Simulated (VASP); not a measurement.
The cell holds one Ag (fcc) (100) slab, with vacuum along c, ions free to move until forces fall under 0.03 eV/Å, no reconstruction beyond this cell, dipole correction on.

```yaml
crystal:
  lattice:
    - [2.93271, 0.00000, 0.00000]
    - [0.00000, 2.93271, 0.00000]
    - [0.00000, 0.00000, 27.65320]
  atoms:
    - { symbol: Ag, position: [0.00000, 0.50000, 0.31345] }
    - { symbol: Ag, position: [0.50000, 0.00000, 0.38658] }
    - { symbol: Ag, position: [0.00000, 0.50000, 0.46209] }
    - { symbol: Ag, position: [0.50000, 0.00000, 0.53791] }
    - { symbol: Ag, position: [0.00000, 0.50000, 0.61342] }
    - { symbol: Ag, position: [0.50000, 0.00000, 0.68655] }
```

Calculation: PBE GGA, VASP's PBE PAW potentials (set 64) (plane waves; VASP 6.6.1). Run with 400 eV cut-off, 9×9×1 Γ-centred mesh, first-order Methfessel-Paxton smearing of 0.10 eV, potentials Ag.

```yaml
surface_energy: 0.75 J/m^2
work_function: 4.26 eV
band gap (on the k-mesh): none (metal, semimetal or under 0.01 eV)
```

Measured: work function 4.36 eV (computed value off by -0.10 eV), as given by Abhirup Patra et al., Proceedings of the National Academy of Sciences (2017), arXiv:1702.08515.

The cell is a thin slab with vacuum, built from Ag (fcc): (100) face.
